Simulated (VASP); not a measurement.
# ScB2 (P6/mmm) in VASP: further runs

The runs below take ScB2 through single point, with PBEsol.

All numbers are computed with VASP 6.6.1; they aren't measurements. Logs are shortened: lines on timing, memory, paths and dates and some standing lists are left out, and cuts for length are marked.

## (1) The cell of the first run

It takes space group P6/mmm (No. 191, hexagonal). Conventional cell: a = 3.095 Å, b = 3.095 Å, c = 3.438 Å, α = 90.00°, β = 90.00°, γ = 120.00°. Within 3.3 Å of Sc (site symmetry 6/mmm) lie 12 B at 2.48 Å and 6 Sc at 3.10 Å. Within 2.5 Å of B (site symmetry -6m2) lie 3 B at 1.79 Å and 6 Sc at 2.48 Å.

## (2) Single point, PBEsol

The input, INCAR:

```
  PREC = Accurate
  ENCUT = 520
  EDIFF = 1E-6
  ISMEAR = -1
  SIGMA = 0.05
  LREAL = False
  LASPH = True
  NELM = 80
  ALGO = Normal
  ISIF = 2
  LWAVE = False
  LCHARG = False
  GGA = PS
  NBANDS = 16
```

The input, KPOINTS:

```
Automatic mesh
0
Gamma
  16 16 12
```

The input, POSCAR:

```
ScB2
1.0
    3.0951868598      0.0000000000      0.0000000000
   -1.5475934299      2.6805104500      0.0000000000
    0.0000000000      0.0000000000      3.4382314404
Sc B
1 2
Direct
    0.0000000000      0.0000000000      0.0000000000
    0.3333333333      0.6666666667      0.5000000000
    0.6666666667      0.3333333333      0.5000000000
```

Potentials or basis: VASP PAW PBE potentials, release 64 (Sc_sv, B).

On the command line:

```console
> cat potpaw_PBE.64/Sc_sv/POTCAR potpaw_PBE.64/B/POTCAR > POTCAR
> mpirun -np 1 vasp_std > vasp.out
```

OUTCAR:

```text
PREC = Accurate
   ENCUT = 520
   EDIFF = 1E-6
   ISMEAR = -1
   LREAL = False
   LASPH = True
   NELM = 80
   ISIF = 2
   GGA = PS

 ion  position               nearest neighbor table
   1  0.000  0.000  0.000-   2 2.48   3 2.48   2 2.48   3 2.48   2 2.48   2 2.48   3 2.48   3 2.48
                             3 2.48   3 2.48   2 2.48   2 2.48
   2  0.333  0.667  0.500-   3 1.79   3 1.79   3 1.79   1 2.48   1 2.48   1 2.48   1 2.48   1 2.48
                             1 2.48
   3  0.667  0.333  0.500-   2 1.79   2 1.79   2 1.79   1 2.48   1 2.48   1 2.48   1 2.48   1 2.48
                             1 2.48

  LATTYP: Found a hexagonal cell.
 ALAT       =     3.0951868598
 C/A-ratio  =     1.1108316222

  Lattice vectors:

 A1 = (   3.0951868598,   0.0000000000,   0.0000000000)
 A2 = (  -1.5475934299,   2.6805104500,   0.0000000000)
 A3 = (   0.0000000000,   0.0000000000,   3.4382314404)

Analysis of symmetry for initial positions (statically):
=====================================================================
 Subroutine PRICEL returns:
 Original cell was already a primitive cell.

 Routine SETGRP: Setting up the symmetry group for a
 hexagonal supercell.

 Subroutine GETGRP returns: Found 24 space group operations
 (whereof 24 operations were pure point group operations)
 out of a pool of 24 trial point group operations.

The static configuration has the point symmetry D_6h.

Analysis of symmetry for dynamics (positions and initial velocities):
=====================================================================
 Subroutine PRICEL returns:
 Original cell was already a primitive cell.

 Routine SETGRP: Setting up the symmetry group for a
 hexagonal supercell.

 Subroutine GETGRP returns: Found 24 space group operations
 (whereof 24 operations were pure point group operations)
 out of a pool of 24 trial point group operations.

The dynamic configuration has the point symmetry D_6h.

 Subroutine INISYM returns: Found 24 space group operations
 (whereof 24 operations are pure point group operations),
 and found     1 'primitive' translations

----------------------------------------------------------------------------------------

                                     Primitive cell

  volume of cell :      28.5259

  direct lattice vectors                    reciprocal lattice vectors
     3.095186860  0.000000000  0.000000000     0.323082271  0.186531636  0.000000000
    -1.547593430  2.680510450  0.000000000     0.000000000  0.373063272  0.000000000
     0.000000000  0.000000000  3.438231440     0.000000000  0.000000000  0.290847204

  length of vectors
     3.095186860  3.095186860  3.438231440     0.373063272  0.373063272  0.290847204

  position of ions in fractional coordinates (direct lattice)
     0.000000000  0.000000000  0.000000000
     0.333333333  0.666666667  0.500000000
     0.666666667  0.333333333  0.500000000

  ion indices of the primitive-cell ions
   primitive index   ion index
                 1           1
                 2           2
                 3           3

----------------------------------------------------------------------------------------

 KPOINTS: Automatic mesh

Automatic generation of k-mesh.
 Grid dimensions read from file:
 generate k-points for:   16   16   12

 Generating k-lattice:

  Cartesian coordinates                     Fractional coordinates (reciprocal lattice)
     0.020192642  0.011658227  0.000000000     0.062500000  0.000000000  0.000000000
     0.000000000  0.023316455  0.000000000     0.000000000  0.062500000  0.000000000
     0.000000000  0.000000000  0.024237267     0.000000000  0.000000000  0.083333333

  Length of vectors
     0.023316455  0.023316455  0.024237267

  Shift w.r.t. Gamma in fractional coordinates (k-lattice)
     0.000000000  0.000000000  0.000000000

 Subroutine IBZKPT returns following result:
 ===========================================

 Found    210 irreducible k-points:

 Following reciprocal coordinates:
            Coordinates               Weight
  0.000000  0.000000  0.000000      1.000000
  0.062500  0.000000  0.000000      6.000000
  0.125000  0.000000  0.000000      6.000000
  0.187500  0.000000  0.000000      6.000000
  0.250000  0.000000  0.000000      6.000000
  0.312500  0.000000  0.000000      6.000000
[... 16 lines left out ...]
  0.187500  0.187500  0.000000      6.000000
  0.250000  0.187500  0.000000     12.000000
 [... further k-points ...]
   k-points           NKPTS =    210   k-points in BZ     NKDIM =    210   number of bands    NBANDS=     16
   number of dos      NEDOS =    301   number of ions     NIONS =      3
   total plane-waves  NPLWV =  16128
   dimension x,y,z NGX =    24 NGY =   24 NGZ =   28
   dimension x,y,z NGXF=    48 NGYF=   48 NGZF=   56
   ions per type =               1   2
   NGX,Y,Z   is equivalent  to a cutoff of  12.89, 12.89, 13.54 a.u.
   NGXF,Y,Z  is equivalent  to a cutoff of  25.78, 25.78, 27.08 a.u.
 SYSTEM =  unknown system
   PREC   = accura    normal or accurate (medium, high low for compatibility)
   ISTART =      0    job   : 0-new  1-cont  2-samecut
   ICHARG =      2    charge: 1-file 2-atom 10-const
   ISPIN  =      1    spin polarized calculation?
   LNONCOLLINEAR =      F non collinear calculations
   LSORBIT =      F    spin-orbit coupling
   LASPH  =      T    aspherical Exc in radial PAW
   ENCUT  =  520.0 eV  38.22 Ry    6.18 a.u.   5.75  5.75  6.39*2*pi/ulx,y,z
   NELM   =     80;   NELMIN=  2; NELMDL= -5     # of ELM steps
   EDIFF  = 0.1E-05   stopping-criterion for ELM
   LREAL  =      F    real-space projection
   EDIFFG = 0.1E-04   stopping-criterion for IOM
   NSW    =      0    number of steps for IOM
   IBRION =     -1    ionic relax: 0-MD 1-quasi-New 2-CG
   NFREE  =      0    steps in history (QN), initial steepest desc. (CG)
   ISIF   =      2    stress and relaxation
   ISYM   =      2    0-nonsym 1-usesym 2-fastsym
   POTIM  = 0.5000    time-step for ionic-motion
   TEBEG  =    0.0;   TEEND  =   0.0 temperature during run
   PSTRESS=    0.0 pullay stress
   NELECT =      17.0000    total number of electrons
   NUPDOWN=      -1.0000    fix difference up-down
   EMIN   =  10.00;   EMAX   =-10.00  energy-range for DOS
   EFERMI =   0.00;   METHOD = LEGACY
   ISMEAR =    -1;   SIGMA  =   0.05  broadening in eV -4-tet -1-fermi 0-gaus
   EFERMI_NEDOS =   21; number of points for ismear=-14 and -15
   IALGO  =     38    algorithm
   IMIX   =      4    mixing-type and parameters
     AMIX     =   0.40;   BMIX     =  1.00
     AMIX_MAG =   1.60;   BMIX_MAG =  1.00
  volume/ion in A,a.u.               =       9.51        64.17
  Fermi-wavevector in a.u.,A,eV,Ry     =   1.377668  2.603415 25.823446  1.897970
  Thomas-Fermi vector in A             =   2.502800
   LORBIT       =      0    0 simple, 1 ext, 2 COOP (PROOUT), +10 PAW based schemes
   GGA     = PS    functional components
   LHFCALC =     F    Hartree Fock is set to
   AEXX    =    0.0000 exact exchange contribution
   IVDW    =     0    specifies the selected vdW correction
   LEPSILON=     F    determine dielectric tensor
   LRPA    =     F    only Hartree local field effects (RPA)
 non-spin polarized calculation
  energy-cutoff  :      520.00
  volume of cell :       28.53
 maximum number of plane-waves:       784
 NGX is ok and might be reduce to    24
   NGX = 11   NGY = 11   NGZ = 13

 number of electron      17.0000001 magnetization

 Free energy of the ion-electron system (eV)
  ---------------------------------------------------
  ext. energy  EPLUGINS =         0.00000000
  ---------------------------------------------------
  free energy    TOTEN  =       -23.32246220 eV

  energy without entropy =      -23.31498866  energy(sigma->0) =      -23.31872543

 E-fermi :   6.2996     XC(G=0): -12.2720

 val. band max:        6.2819046758   @ k =   0.0625   0.0000   0.4167
 cond. band min:       6.3029153927   @ k =   0.1875   0.1875   0.3333
 fundamental gap:      0.0210107169
 Fermi energy:         6.2996422981

 k-point     1 :       0.0000    0.0000    0.0000
  band No.  band energies     occupation
      1     -41.4754      2.00000
      2     -20.3260      2.00000
      3     -19.9587      2.00000
      4     -19.9587      2.00000
      5      -5.5072      2.00000
      6       4.8502      2.00000
[... 8 lines left out ...]
     15      13.0912      0.00000
     16      13.7237      0.00000

 k-point     2 :       0.0625    0.0000    0.0000
  band No.  band energies     occupation
      1     -41.4720      2.00000
      2     -20.3216      2.00000
      3     -19.9835      2.00000
      4     -19.9641      2.00000
      5      -5.4319      2.00000
      6       4.8153      2.00000
[... 8 lines left out ...]
     15      13.5606      0.00000
     16      13.9916      0.00000

 k-point     3 :       0.1250    0.0000    0.0000
  band No.  band energies     occupation
      1     -41.4625      2.00000
      2     -20.3091      2.00000
      3     -20.0536      2.00000
      4     -19.9793      2.00000
      5      -5.2090      2.00000
      6       4.4448      2.00000
[... 8 lines left out ...]
     15      14.5685      0.00000
     16      14.7625      0.00000

 k-point     4 :       0.1875    0.0000    0.0000
  band No.  band energies     occupation
      1     -41.4482      2.00000
      2     -20.2904      2.00000
      3     -20.1569      2.00000
      4     -20.0019      2.00000
      5      -4.8477      2.00000
      6       3.5510      2.00000
[... 8 lines left out ...]
     15      14.6958      0.00000
     16      15.8367      0.00000
[... 324 lines left out ...]
 k-point    22 :       0.4375    0.1250    0.0000
  band No.  band energies     occupation
      1     -41.3837      2.00000
      2     -20.5474      2.00000
      3     -20.2060      2.00000
      4     -20.1567      2.00000
      5      -1.2484      2.00000
      6      -1.2230      2.00000
[... 8 lines left out ...]
     15      15.5131      0.00000
     16      16.0199      0.00000

 k-point    23 :       0.1875    0.1875    0.0000
  band No.  band energies     occupation
      1     -41.4104      2.00000
      2     -20.3747      2.00000
      3     -20.2410      2.00000
      4     -20.1087      2.00000
      5      -3.6247      2.00000
      6       1.8711      2.00000
[... 8 lines left out ...]
     15      15.0843      0.00000
     16      16.5706      0.00000

 k-point    24 :       0.2500    0.1875    0.0000
  band No.  band energies     occupation
      1     -41.3971      2.00000
      2     -20.4385      2.00000
      3     -20.2236      2.00000
      4     -20.1572      2.00000
      5      -2.9882      2.00000
      6       1.1406      2.00000
[... 8 lines left out ...]
     15      15.2728      0.00000
     16      16.9871      0.00000

 [... further k-points ...]
[... 5 lines left out ...]
  --------------------------------------------------------------------------------------
  -------------------------------------------------------------------------------------
  Total        1.3518797      1.3518797      1.3775767      0.0000000      0.0000000      0.0000000
  in kB       75.9292534     75.9292534     77.3725442      0.0000000      0.0000000      0.0000000
  external PRESSURE =      76.4103503 kB  Pullay stress =       0.0000000 kB

 VOLUME and BASIS-vectors are now :
 -----------------------------------------------------------------------------
  energy-cutoff  :      520.00
  volume of cell :       28.53
      direct lattice vectors                 reciprocal lattice vectors
     3.095186860  0.000000000  0.000000000     0.323082271  0.186531636  0.000000000
    -1.547593430  2.680510450  0.000000000     0.000000000  0.373063272  0.000000000
     0.000000000  0.000000000  3.438231440     0.000000000  0.000000000  0.290847204

 POSITION                                       TOTAL-FORCE (eV/Angst)
 -----------------------------------------------------------------------------------
      0.00000      0.00000      0.00000        -0.000000      0.000000     -0.000000
     -0.00000      1.78701      1.71912         0.000000      0.000000     -0.000000
      1.54759      0.89350      1.71912        -0.000000      0.000000      0.000000
 -----------------------------------------------------------------------------------
    total drift:                               -0.000000      0.000000     -0.000000

  FREE ENERGIE OF THE ION-ELECTRON SYSTEM (eV)
  ---------------------------------------------------
  free  energy   TOTEN  =       -23.3224622018 eV

  energy  without entropy=      -23.3149886581  energy(sigma->0) =      -23.31872543
```

Run time: 33 s. Hardware: 1 thread of Intel Xeon Platinum 8559C (Emerald Rapids), shared host; peak memory 0.21 GiB.

What came out:

```
Free energy            : -23.3225 eV
Pressure               : 7.6 GPa
Band gap on the k mesh : zero (an odd number of electrons rules out a gap without spin polarisation)
```

Caveat: the PAW data sets were made with another functional, which shifts forces and pressure a little.

## (3) Single point, PBEsol

This run uses another cell than the first one, of 9.64 Å³/atom.

The input, INCAR:

```
SYSTEM = ScB2
ALGO = Normal
EDIFF = 1E-6
ENCUT = 520
GGA = PS
ISIF = 2
ISMEAR = -1
LASPH = .TRUE.
LCHARG = .FALSE.
LREAL = .FALSE.
LWAVE = .FALSE.
NBANDS = 16
NELM = 60
PREC = Accurate
SIGMA = 0.05
```

The input, KPOINTS:

```
k-points
0
G
  16 16 12
  0 0 0
```

The input, POSCAR:

```
ScB2
1.0
    3.1080503942      0.0000000000      0.0000000000
   -1.5540251971      2.6916505976      0.0000000000
    0.0000000000      0.0000000000      3.4572094349
Sc B
1 2
Direct
    0.0000000000      0.0000000000      0.0000000000
    0.3333333333      0.6666666667      0.5000000000
    0.6666666667      0.3333333333      0.5000000000
```

Potentials or basis: VASP PAW PBE potentials, release 64 (Sc_sv, B).

On the command line:

```console
> cat potpaw_PBE.64/Sc_sv/POTCAR potpaw_PBE.64/B/POTCAR > POTCAR
> mpirun -np 1 vasp_std > vasp.out
```

Wall time 32 s (1 thread of Intel Xeon Platinum 8559C (Emerald Rapids), shared host); peak memory 0.21 GiB.

Results (log left out):

| Item | Value |
| --- | --- |
| Free energy | -23.3378 eV |
| Pressure | 4.6 GPa |
| Band gap on the k mesh | zero (an odd number of electrons rules out a gap without spin polarisation) |

Stress tensor (GPa, compression positive):
```
4.53 0.00 0.00
0.00 4.53 0.00
0.00 0.00 4.66
```

Levels at points of the mesh, in eV from the Fermi level:
```
           k point  band 5  band 6  band 7  band 8  band 9  band 10  band 11  band 12  band 13  band 14
(0.00, 0.00, 0.00)  -11.76   -1.48   -0.94   -0.94   -0.47     4.29     4.29     5.14     5.14     6.72
(0.50, 0.00, 0.00)   -7.70   -7.67   -1.96   -1.92   -0.50     3.57     3.82     5.30     5.55     7.71
(0.00, 0.00, 0.50)  -10.06   -5.93    0.51    0.51    2.02     2.02     2.52     2.52     3.33     7.24
(0.50, 0.00, 0.50)   -8.34   -6.14   -3.02   -2.21   -1.58     4.59     5.48     5.89     6.37     6.52
```

Caveat: the PAW data sets were made with another functional, which shifts forces and pressure a little.

## (4) Single point, PBEsol

This run uses another cell than the first one, of 9.73 Å³/atom.

The input, INCAR:

```
SYSTEM = ScB2
ALGO = Normal
EDIFF = 1E-7
ENCUT = 520
GGA = PS
ISIF = 2
ISMEAR = -1
LASPH = .TRUE.
LCHARG = .TRUE.
LELF = .TRUE.
LREAL = .FALSE.
LVHAR = .TRUE.
LWAVE = .FALSE.
NBANDS = 16
NELM = 60
PREC = Accurate
SIGMA = 0.05
```

KPOINTS is that of step 3.

The input, POSCAR:

```
ScB2
1.0
    3.1168805099      0.0000000000      0.0000000000
   -1.5584402550      2.6992977021      0.0000000000
    0.0000000000      0.0000000000      3.4702194884
Sc B
1 2
Direct
    0.0000000000      0.0000000000      0.0000000000
    0.3333333333      0.6666666667      0.5000000000
    0.6666666667      0.3333333333      0.5000000000
```

Potentials or basis: VASP PAW PBE potentials, release 64 (Sc_sv, B).

On the command line:

```console
> cat potpaw_PBE.64/Sc_sv/POTCAR potpaw_PBE.64/B/POTCAR > POTCAR
> mpirun -np 1 vasp_std > vasp.out
```

OUTCAR:

```text
SYSTEM = ScB2
   EDIFF = 1E-7
   ENCUT = 520
   GGA = PS
   ISIF = 2
   ISMEAR = -1
   LASPH = .TRUE.
   LREAL = .FALSE.
   NELM = 60
   PREC = Accurate

 ion  position               nearest neighbor table
   1  0.000  0.000  0.000-   2 2.50   3 2.50   2 2.50   3 2.50   2 2.50   2 2.50   3 2.50   3 2.50
                             3 2.50   3 2.50   2 2.50   2 2.50
   2  0.333  0.667  0.500-   3 1.80   3 1.80   3 1.80   1 2.50   1 2.50   1 2.50   1 2.50   1 2.50
                             1 2.50
   3  0.667  0.333  0.500-   2 1.80   2 1.80   2 1.80   1 2.50   1 2.50   1 2.50   1 2.50   1 2.50
                             1 2.50

  LATTYP: Found a hexagonal cell.
[... 654 lines left out ...]
  --------------------------------------------------------------------------------------
  -------------------------------------------------------------------------------------
  Total        0.4598666      0.4598666      0.4836110     -0.0000000      0.0000000      0.0000000
  in kB       25.2356566     25.2356566     26.5386552     -0.0000000      0.0000000      0.0000000
  external PRESSURE =      25.6699895 kB  Pullay stress =       0.0000000 kB

 VOLUME and BASIS-vectors are now :
 -----------------------------------------------------------------------------
  energy-cutoff  :      520.00
  volume of cell :       29.20
      direct lattice vectors                 reciprocal lattice vectors
     3.116880510  0.000000000  0.000000000     0.320833602  0.185233366  0.000000000
    -1.558440255  2.699297702  0.000000000     0.000000000  0.370466733  0.000000000
     0.000000000  0.000000000  3.470219488     0.000000000  0.000000000  0.288166211

 POSITION                                       TOTAL-FORCE (eV/Angst)
 -----------------------------------------------------------------------------------
      0.00000      0.00000      0.00000         0.000000      0.000000      0.000000
     -0.00000      1.79953      1.73511        -0.000000      0.000000      0.000000
      1.55844      0.89977      1.73511         0.000000     -0.000000      0.000000
 -----------------------------------------------------------------------------------
    total drift:                               -0.000000      0.000000     -0.000000

  FREE ENERGIE OF THE ION-ELECTRON SYSTEM (eV)
  ---------------------------------------------------
  free  energy   TOTEN  =       -23.3441197695 eV

  energy  without entropy=      -23.3364791015  energy(sigma->0) =      -23.34029944
```

Wall time 33 s (1 thread of Intel Xeon Platinum 8559C (Emerald Rapids), shared host); peak memory 0.21 GiB.

Results:

* Free energy: -23.3441 eV
* Pressure: 2.6 GPa
* Band gap on the k mesh: zero (an odd number of electrons rules out a gap without spin polarisation)

Caveat: the PAW data sets were made with another functional, which shifts forces and pressure a little.

(Continued in part 2 of 2.)
